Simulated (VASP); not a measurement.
# HfRu (Pm-3m) in VASP: a series of runs

HfRu is run at these levels: PBEsol; tasks: single point.

Program: VASP 6.6.1. These are calculated values, not measurements. Logs are shortened: lines on timing, memory, paths and dates and some standing lists are left out, and cuts for length are marked.

### 1 The cell of the first run

Symmetry: Pm-3m, No. 221, cubic system. The conventional cell has a = 3.181 Å, b = 3.181 Å, c = 3.181 Å, α = 90.00°, β = 90.00°, γ = 90.00°. Hf (site symmetry m-3m) has 8 Ru at 2.76 Å and 6 Hf at 3.18 Å within 3.6 Å. Within 3.6 Å of Ru (site symmetry m-3m) lie 8 Hf at 2.76 Å and 6 Ru at 3.18 Å.

### 2 Single point, PBEsol (16.10 Å³/atom)

The input, INCAR:

```
SYSTEM = HfRu
  ALGO = Normal
  EDIFF = 1E-6
  ENCUT = 520
  GGA = PS
  ISIF = 2
  ISMEAR = -1
  LASPH = .TRUE.
  LCHARG = .FALSE.
  LREAL = .FALSE.
  LWAVE = .FALSE.
  NBANDS = 19
  NELM = 100
  PREC = Accurate
  SIGMA = 0.08
```

The input, KPOINTS:

```
k-points
0
G
  11 11 11
  0 0 0
```

The input, POSCAR:

```
HfRu
1.0
    3.1814135759      0.0000000000      0.0000000000
    0.0000000000      3.1814135759      0.0000000000
    0.0000000000      0.0000000000      3.1814135759
Hf Ru
1 1
Direct
    0.0000000000      0.0000000000      0.0000000000
    0.5000000000      0.5000000000      0.5000000000
```

Potentials or basis: VASP PAW PBE potentials, release 64 (Hf_pv, Ru_pv).

Launch:

```console
$ cat potpaw_PBE.64/Hf_pv/POTCAR potpaw_PBE.64/Ru_pv/POTCAR > POTCAR
$ mpirun -np 1 vasp_std > vasp.out
```

OUTCAR:

```text
SYSTEM = HfRu
   EDIFF = 1E-6
   ENCUT = 520
   GGA = PS
   ISIF = 2
   ISMEAR = -1
   LASPH = .TRUE.
   LREAL = .FALSE.
   NELM = 100
   PREC = Accurate

 ion  position               nearest neighbor table
   1  0.000  0.000  0.000-   2 2.76   2 2.76   2 2.76   2 2.76   2 2.76   2 2.76   2 2.76   2 2.76

   2  0.500  0.500  0.500-   1 2.76   1 2.76   1 2.76   1 2.76   1 2.76   1 2.76   1 2.76   1 2.76

  LATTYP: Found a simple cubic cell.
 ALAT       =     3.1814135759

  Lattice vectors:

 A1 = (   3.1814135759,   0.0000000000,   0.0000000000)
 A2 = (   0.0000000000,   3.1814135759,   0.0000000000)
 A3 = (   0.0000000000,   0.0000000000,   3.1814135759)

Analysis of symmetry for initial positions (statically):
=====================================================================
 Subroutine PRICEL returns:
 Original cell was already a primitive cell.

 Routine SETGRP: Setting up the symmetry group for a
 simple cubic supercell.

 Subroutine GETGRP returns: Found 48 space group operations
 (whereof 48 operations were pure point group operations)
 out of a pool of 48 trial point group operations.

The static configuration has the point symmetry O_h .

Analysis of symmetry for dynamics (positions and initial velocities):
=====================================================================
 Subroutine PRICEL returns:
 Original cell was already a primitive cell.

 Routine SETGRP: Setting up the symmetry group for a
 simple cubic supercell.

 Subroutine GETGRP returns: Found 48 space group operations
 (whereof 48 operations were pure point group operations)
 out of a pool of 48 trial point group operations.

The dynamic configuration has the point symmetry O_h .

 Subroutine INISYM returns: Found 48 space group operations
 (whereof 48 operations are pure point group operations),
 and found     1 'primitive' translations

----------------------------------------------------------------------------------------

                                     Primitive cell

  volume of cell :      32.2003

  direct lattice vectors                    reciprocal lattice vectors
     3.181413576  0.000000000  0.000000000     0.314325685  0.000000000  0.000000000
     0.000000000  3.181413576  0.000000000     0.000000000  0.314325685  0.000000000
     0.000000000  0.000000000  3.181413576     0.000000000  0.000000000  0.314325685

  length of vectors
     3.181413576  3.181413576  3.181413576     0.314325685  0.314325685  0.314325685

  position of ions in fractional coordinates (direct lattice)
     0.000000000  0.000000000  0.000000000
     0.500000000  0.500000000  0.500000000

  ion indices of the primitive-cell ions
   primitive index   ion index
                 1           1
                 2           2

----------------------------------------------------------------------------------------

 KPOINTS: k-points

Automatic generation of k-mesh.
 Grid dimensions read from file:
 generate k-points for:   11   11   11

 Generating k-lattice:

  Cartesian coordinates                     Fractional coordinates (reciprocal lattice)
     0.028575062  0.000000000  0.000000000     0.090909091  0.000000000  0.000000000
     0.000000000  0.028575062  0.000000000     0.000000000  0.090909091  0.000000000
     0.000000000  0.000000000  0.028575062     0.000000000  0.000000000  0.090909091

  Length of vectors
     0.028575062  0.028575062  0.028575062

  Shift w.r.t. Gamma in fractional coordinates (k-lattice)
     0.000000000  0.000000000  0.000000000

 Subroutine IBZKPT returns following result:
 ===========================================

 Found     56 irreducible k-points:

 Following reciprocal coordinates:
            Coordinates               Weight
  0.000000  0.000000  0.000000      1.000000
  0.090909  0.000000  0.000000      6.000000
  0.181818  0.000000  0.000000      6.000000
  0.272727  0.000000  0.000000      6.000000
  0.363636  0.000000  0.000000      6.000000
  0.454545  0.000000  0.000000      6.000000
[... 16 lines left out ...]
  0.181818  0.090909  0.090909     24.000000
  0.272727  0.090909  0.090909     24.000000
 [... further k-points ...]
   k-points           NKPTS =     56   k-points in BZ     NKDIM =     56   number of bands    NBANDS=     19
   number of dos      NEDOS =    301   number of ions     NIONS =      2
   total plane-waves  NPLWV =  13824
   dimension x,y,z NGX =    24 NGY =   24 NGZ =   24
   dimension x,y,z NGXF=    48 NGYF=   48 NGZF=   48
   ions per type =               1   1
   NGX,Y,Z   is equivalent  to a cutoff of  12.54, 12.54, 12.54 a.u.
   NGXF,Y,Z  is equivalent  to a cutoff of  25.08, 25.08, 25.08 a.u.
 SYSTEM =  HfRu
   PREC   = accura    normal or accurate (medium, high low for compatibility)
   ISTART =      0    job   : 0-new  1-cont  2-samecut
   ICHARG =      2    charge: 1-file 2-atom 10-const
   ISPIN  =      1    spin polarized calculation?
   LNONCOLLINEAR =      F non collinear calculations
   LSORBIT =      F    spin-orbit coupling
   LASPH  =      T    aspherical Exc in radial PAW
   ENCUT  =  520.0 eV  38.22 Ry    6.18 a.u.   5.92  5.92  5.92*2*pi/ulx,y,z
   NELM   =    100;   NELMIN=  2; NELMDL= -5     # of ELM steps
   EDIFF  = 0.1E-05   stopping-criterion for ELM
   LREAL  =      F    real-space projection
   EDIFFG = 0.1E-04   stopping-criterion for IOM
   NSW    =      0    number of steps for IOM
   IBRION =     -1    ionic relax: 0-MD 1-quasi-New 2-CG
   NFREE  =      0    steps in history (QN), initial steepest desc. (CG)
   ISIF   =      2    stress and relaxation
   ISYM   =      2    0-nonsym 1-usesym 2-fastsym
   POTIM  = 0.5000    time-step for ionic-motion
   TEBEG  =    0.0;   TEEND  =   0.0 temperature during run
   PSTRESS=    0.0 pullay stress
   NELECT =      24.0000    total number of electrons
   NUPDOWN=      -1.0000    fix difference up-down
   EMIN   =  10.00;   EMAX   =-10.00  energy-range for DOS
   EFERMI =   0.00;   METHOD = LEGACY
   ISMEAR =    -1;   SIGMA  =   0.08  broadening in eV -4-tet -1-fermi 0-gaus
   EFERMI_NEDOS =   21; number of points for ismear=-14 and -15
   IALGO  =     38    algorithm
   IMIX   =      4    mixing-type and parameters
     AMIX     =   0.40;   BMIX     =  1.00
     AMIX_MAG =   1.60;   BMIX_MAG =  1.00
  volume/ion in A,a.u.               =      16.10       108.65
  Fermi-wavevector in a.u.,A,eV,Ry     =   1.484312  2.804942 29.976101  2.203181
  Thomas-Fermi vector in A             =   2.597864
   LORBIT       =      0    0 simple, 1 ext, 2 COOP (PROOUT), +10 PAW based schemes
   GGA     = PS    functional components
   LHFCALC =     F    Hartree Fock is set to
   AEXX    =    0.0000 exact exchange contribution
   IVDW    =     0    specifies the selected vdW correction
   LEPSILON=     F    determine dielectric tensor
   LRPA    =     F    only Hartree local field effects (RPA)
 non-spin polarized calculation
  energy-cutoff  :      520.00
  volume of cell :       32.20
 maximum number of plane-waves:       891
 NGX is ok and might be reduce to    24
   NGX = 11   NGY = 11   NGZ = 11

 number of electron      23.9999993 magnetization

 Free energy of the ion-electron system (eV)
  ---------------------------------------------------
  ext. energy  EPLUGINS =         0.00000000
  ---------------------------------------------------
  free energy    TOTEN  =       -22.24475908 eV

  energy without entropy =      -22.23342040  energy(sigma->0) =      -22.23908974

 E-fermi :   8.9087     XC(G=0): -13.1149

 val. band max:        8.8268400426   @ k =   0.4545   0.0909   0.0909
 cond. band min:       8.9196107155   @ k =   0.4545   0.3636   0.0000
 fundamental gap:      0.0927706729
 Fermi energy:         8.9087291413

 k-point     1 :       0.0000    0.0000    0.0000
  band No.  band energies     occupation
      1     -33.6538      2.00000
      2     -33.6538      2.00000
      3     -33.6538      2.00000
      4     -21.3238      2.00000
      5     -21.3238      2.00000
      6     -21.3238      2.00000
[... 11 lines left out ...]
     18      17.7719      0.00000
     19      17.7719      0.00000

 k-point     2 :       0.0909    0.0000    0.0000
  band No.  band energies     occupation
      1     -33.6615      2.00000
      2     -33.6526      2.00000
      3     -33.6526      2.00000
      4     -21.3635      2.00000
      5     -21.3232      2.00000
      6     -21.3232      2.00000
[... 11 lines left out ...]
     18      17.2230      0.00000
     19      18.7493      0.00000

 k-point     3 :       0.1818    0.0000    0.0000
  band No.  band energies     occupation
      1     -33.6822      2.00000
      2     -33.6493      2.00000
      3     -33.6493      2.00000
      4     -21.4685      2.00000
      5     -21.3214      2.00000
      6     -21.3214      2.00000
[... 11 lines left out ...]
     18      16.0719      0.00000
     19      19.8883      0.00000

 k-point     4 :       0.2727    0.0000    0.0000
  band No.  band energies     occupation
      1     -33.7091      2.00000
      2     -33.6451      2.00000
      3     -33.6451      2.00000
      4     -21.6030      2.00000
      5     -21.3190      2.00000
      6     -21.3190      2.00000
[... 11 lines left out ...]
     18      15.1624      0.00000
     19      19.8880      0.00000

 k-point     5 :       0.3636    0.0000    0.0000
  band No.  band energies     occupation
      1     -33.7337      2.00000
      2     -33.6411      2.00000
      3     -33.6411      2.00000
      4     -21.7239      2.00000
      5     -21.3169      2.00000
      6     -21.3169      2.00000
[... 11 lines left out ...]
     18      15.0659      0.00000
     19      19.8878      0.00000
[... 334 lines left out ...]
      2     -33.7546      2.00000
      3     -33.6284      2.00000
      4     -21.6878      2.00000
      5     -21.6838      2.00000
      6     -21.2687      2.00000
[... 11 lines left out ...]
     18      15.3948      0.00000
     19      19.4672      0.00000

 k-point    22 :       0.0909    0.0909    0.0909
  band No.  band energies     occupation
      1     -33.6608      2.00000
      2     -33.6608      2.00000
      3     -33.6567      2.00000
      4     -21.3739      2.00000
      5     -21.3539      2.00000
      6     -21.3539      2.00000
[... 11 lines left out ...]
     18      18.6756      0.00000
     19      18.6756      0.00000

 k-point    23 :       0.1818    0.0909    0.0909
  band No.  band energies     occupation
      1     -33.6812      2.00000
      2     -33.6574      2.00000
      3     -33.6553      2.00000
      4     -21.4645      2.00000
      5     -21.3582      2.00000
      6     -21.3524      2.00000
[... 11 lines left out ...]
     18      17.5195      0.00000
     19      19.9515      0.00000

 k-point    24 :       0.2727    0.0909    0.0909
  band No.  band energies     occupation
      1     -33.7089      2.00000
      2     -33.6529      2.00000
      3     -33.6525      2.00000
      4     -21.5934      2.00000
      5     -21.3506      2.00000
      6     -21.3503      2.00000
[... 11 lines left out ...]
     18      16.3332      0.00000
     19      19.8870      0.00000

 [... further k-points ...]
[... 5 lines left out ...]
  --------------------------------------------------------------------------------------
  -------------------------------------------------------------------------------------
  Total        0.9337310      0.9337310      0.9337310      0.0000000      0.0000000      0.0000000
  in kB       46.4592250     46.4592250     46.4592250      0.0000000      0.0000000      0.0000000
  external PRESSURE =      46.4592250 kB  Pullay stress =       0.0000000 kB

 VOLUME and BASIS-vectors are now :
 -----------------------------------------------------------------------------
  energy-cutoff  :      520.00
  volume of cell :       32.20
      direct lattice vectors                 reciprocal lattice vectors
     3.181413576  0.000000000  0.000000000     0.314325685  0.000000000  0.000000000
     0.000000000  3.181413576  0.000000000     0.000000000  0.314325685  0.000000000
     0.000000000  0.000000000  3.181413576     0.000000000  0.000000000  0.314325685

 POSITION                                       TOTAL-FORCE (eV/Angst)
 -----------------------------------------------------------------------------------
      0.00000      0.00000      0.00000         0.000000      0.000000      0.000000
      1.59071      1.59071      1.59071         0.000000      0.000000      0.000000
 -----------------------------------------------------------------------------------
    total drift:                                0.000000     -0.000000     -0.000000

  FREE ENERGIE OF THE ION-ELECTRON SYSTEM (eV)
  ---------------------------------------------------
  free  energy   TOTEN  =       -22.2447590792 eV

  energy  without entropy=      -22.2334204004  energy(sigma->0) =      -22.23908974
```

It took 24 s on 1 thread of Intel Xeon 8259CL, shared host; peak memory 0.16 GiB.

What came out:

```yaml
Free_energy: -22.2448 eV
Pressure: 4.6 GPa
Band_gap_on_the_k_mesh: zero (bands 12 and 13 overlap by 1.46 eV)
```

Caveat: the cell stands under pressure; the PAW data sets were made with another functional, which shifts forces and pressure a little; spin-orbit coupling is left out, which moves the levels of the heavy elements.

### 3 Single point, PBEsol (16.60 Å³/atom)

This run uses another cell than the first one, of 16.60 Å³/atom.

The input, INCAR:

```
SYSTEM = HfRu
PREC     = Accurate       ! precision mode
ENCUT    = 520            ! plane-wave cutoff, eV
EDIFF    = 1E-6           ! SCF threshold, eV
ISMEAR   = -1             ! smearing method
SIGMA    = 0.08           ! smearing width, eV
LREAL    = .FALSE.        ! projectors in reciprocal space
LASPH    = .TRUE.         ! aspherical terms in the spheres
NELM     = 60             ! most SCF steps
ALGO     = Normal         ! electronic algorithm
ISIF     = 2              ! what is computed and relaxed
LWAVE    = .FALSE.        ! write WAVECAR
LCHARG   = .TRUE.         ! write CHGCAR
GGA      = PS             ! functional
LELF     = .TRUE.         ! ELF
LVHAR    = .TRUE.       
NBANDS   = 19             ! bands
```

The input, KPOINTS:

```
Automatic mesh
0
G
  11 11 11
  0 0 0
```

The input, POSCAR:

```
HfRu
1.0
    3.2142139663      0.0000000000      0.0000000000
    0.0000000000      3.2142139663      0.0000000000
    0.0000000000      0.0000000000      3.2142139663
Hf Ru
1 1
Direct
    0.0000000000      0.0000000000      0.0000000000
    0.5000000000      0.5000000000      0.5000000000
```

Potentials or basis: VASP PAW PBE potentials, release 64 (Hf_pv, Ru_pv).

Launch:

```console
$ cat potpaw_PBE.64/Hf_pv/POTCAR potpaw_PBE.64/Ru_pv/POTCAR > POTCAR
$ mpirun -np 1 vasp_std > vasp.out
```

It took 26 s on 1 thread of Intel Xeon 8259CL, shared host; peak memory 0.16 GiB.

It converged, with:

```
Free energy            : -22.2527 eV
Pressure               : -2.1 GPa
Band gap on the k mesh : zero (bands 12 and 13 overlap by 1.32 eV)
```

Levels at points of the mesh, in eV from the Fermi level:
```tsv
k point	band 8	band 9	band 10	band 11	band 12	band 13	band 14	band 15	band 16	band 17
(0.00, 0.00, 0.00)	-4.99	-4.99	-1.59	-1.59	-1.59	2.19	2.19	5.85	5.85	5.85
```

Caveat: the PAW data sets were made with another functional, which shifts forces and pressure a little; spin-orbit coupling is left out, which moves the levels of the heavy elements.

The gap in the log of VASP goes by the Fermi energy; the results here count the filled bands.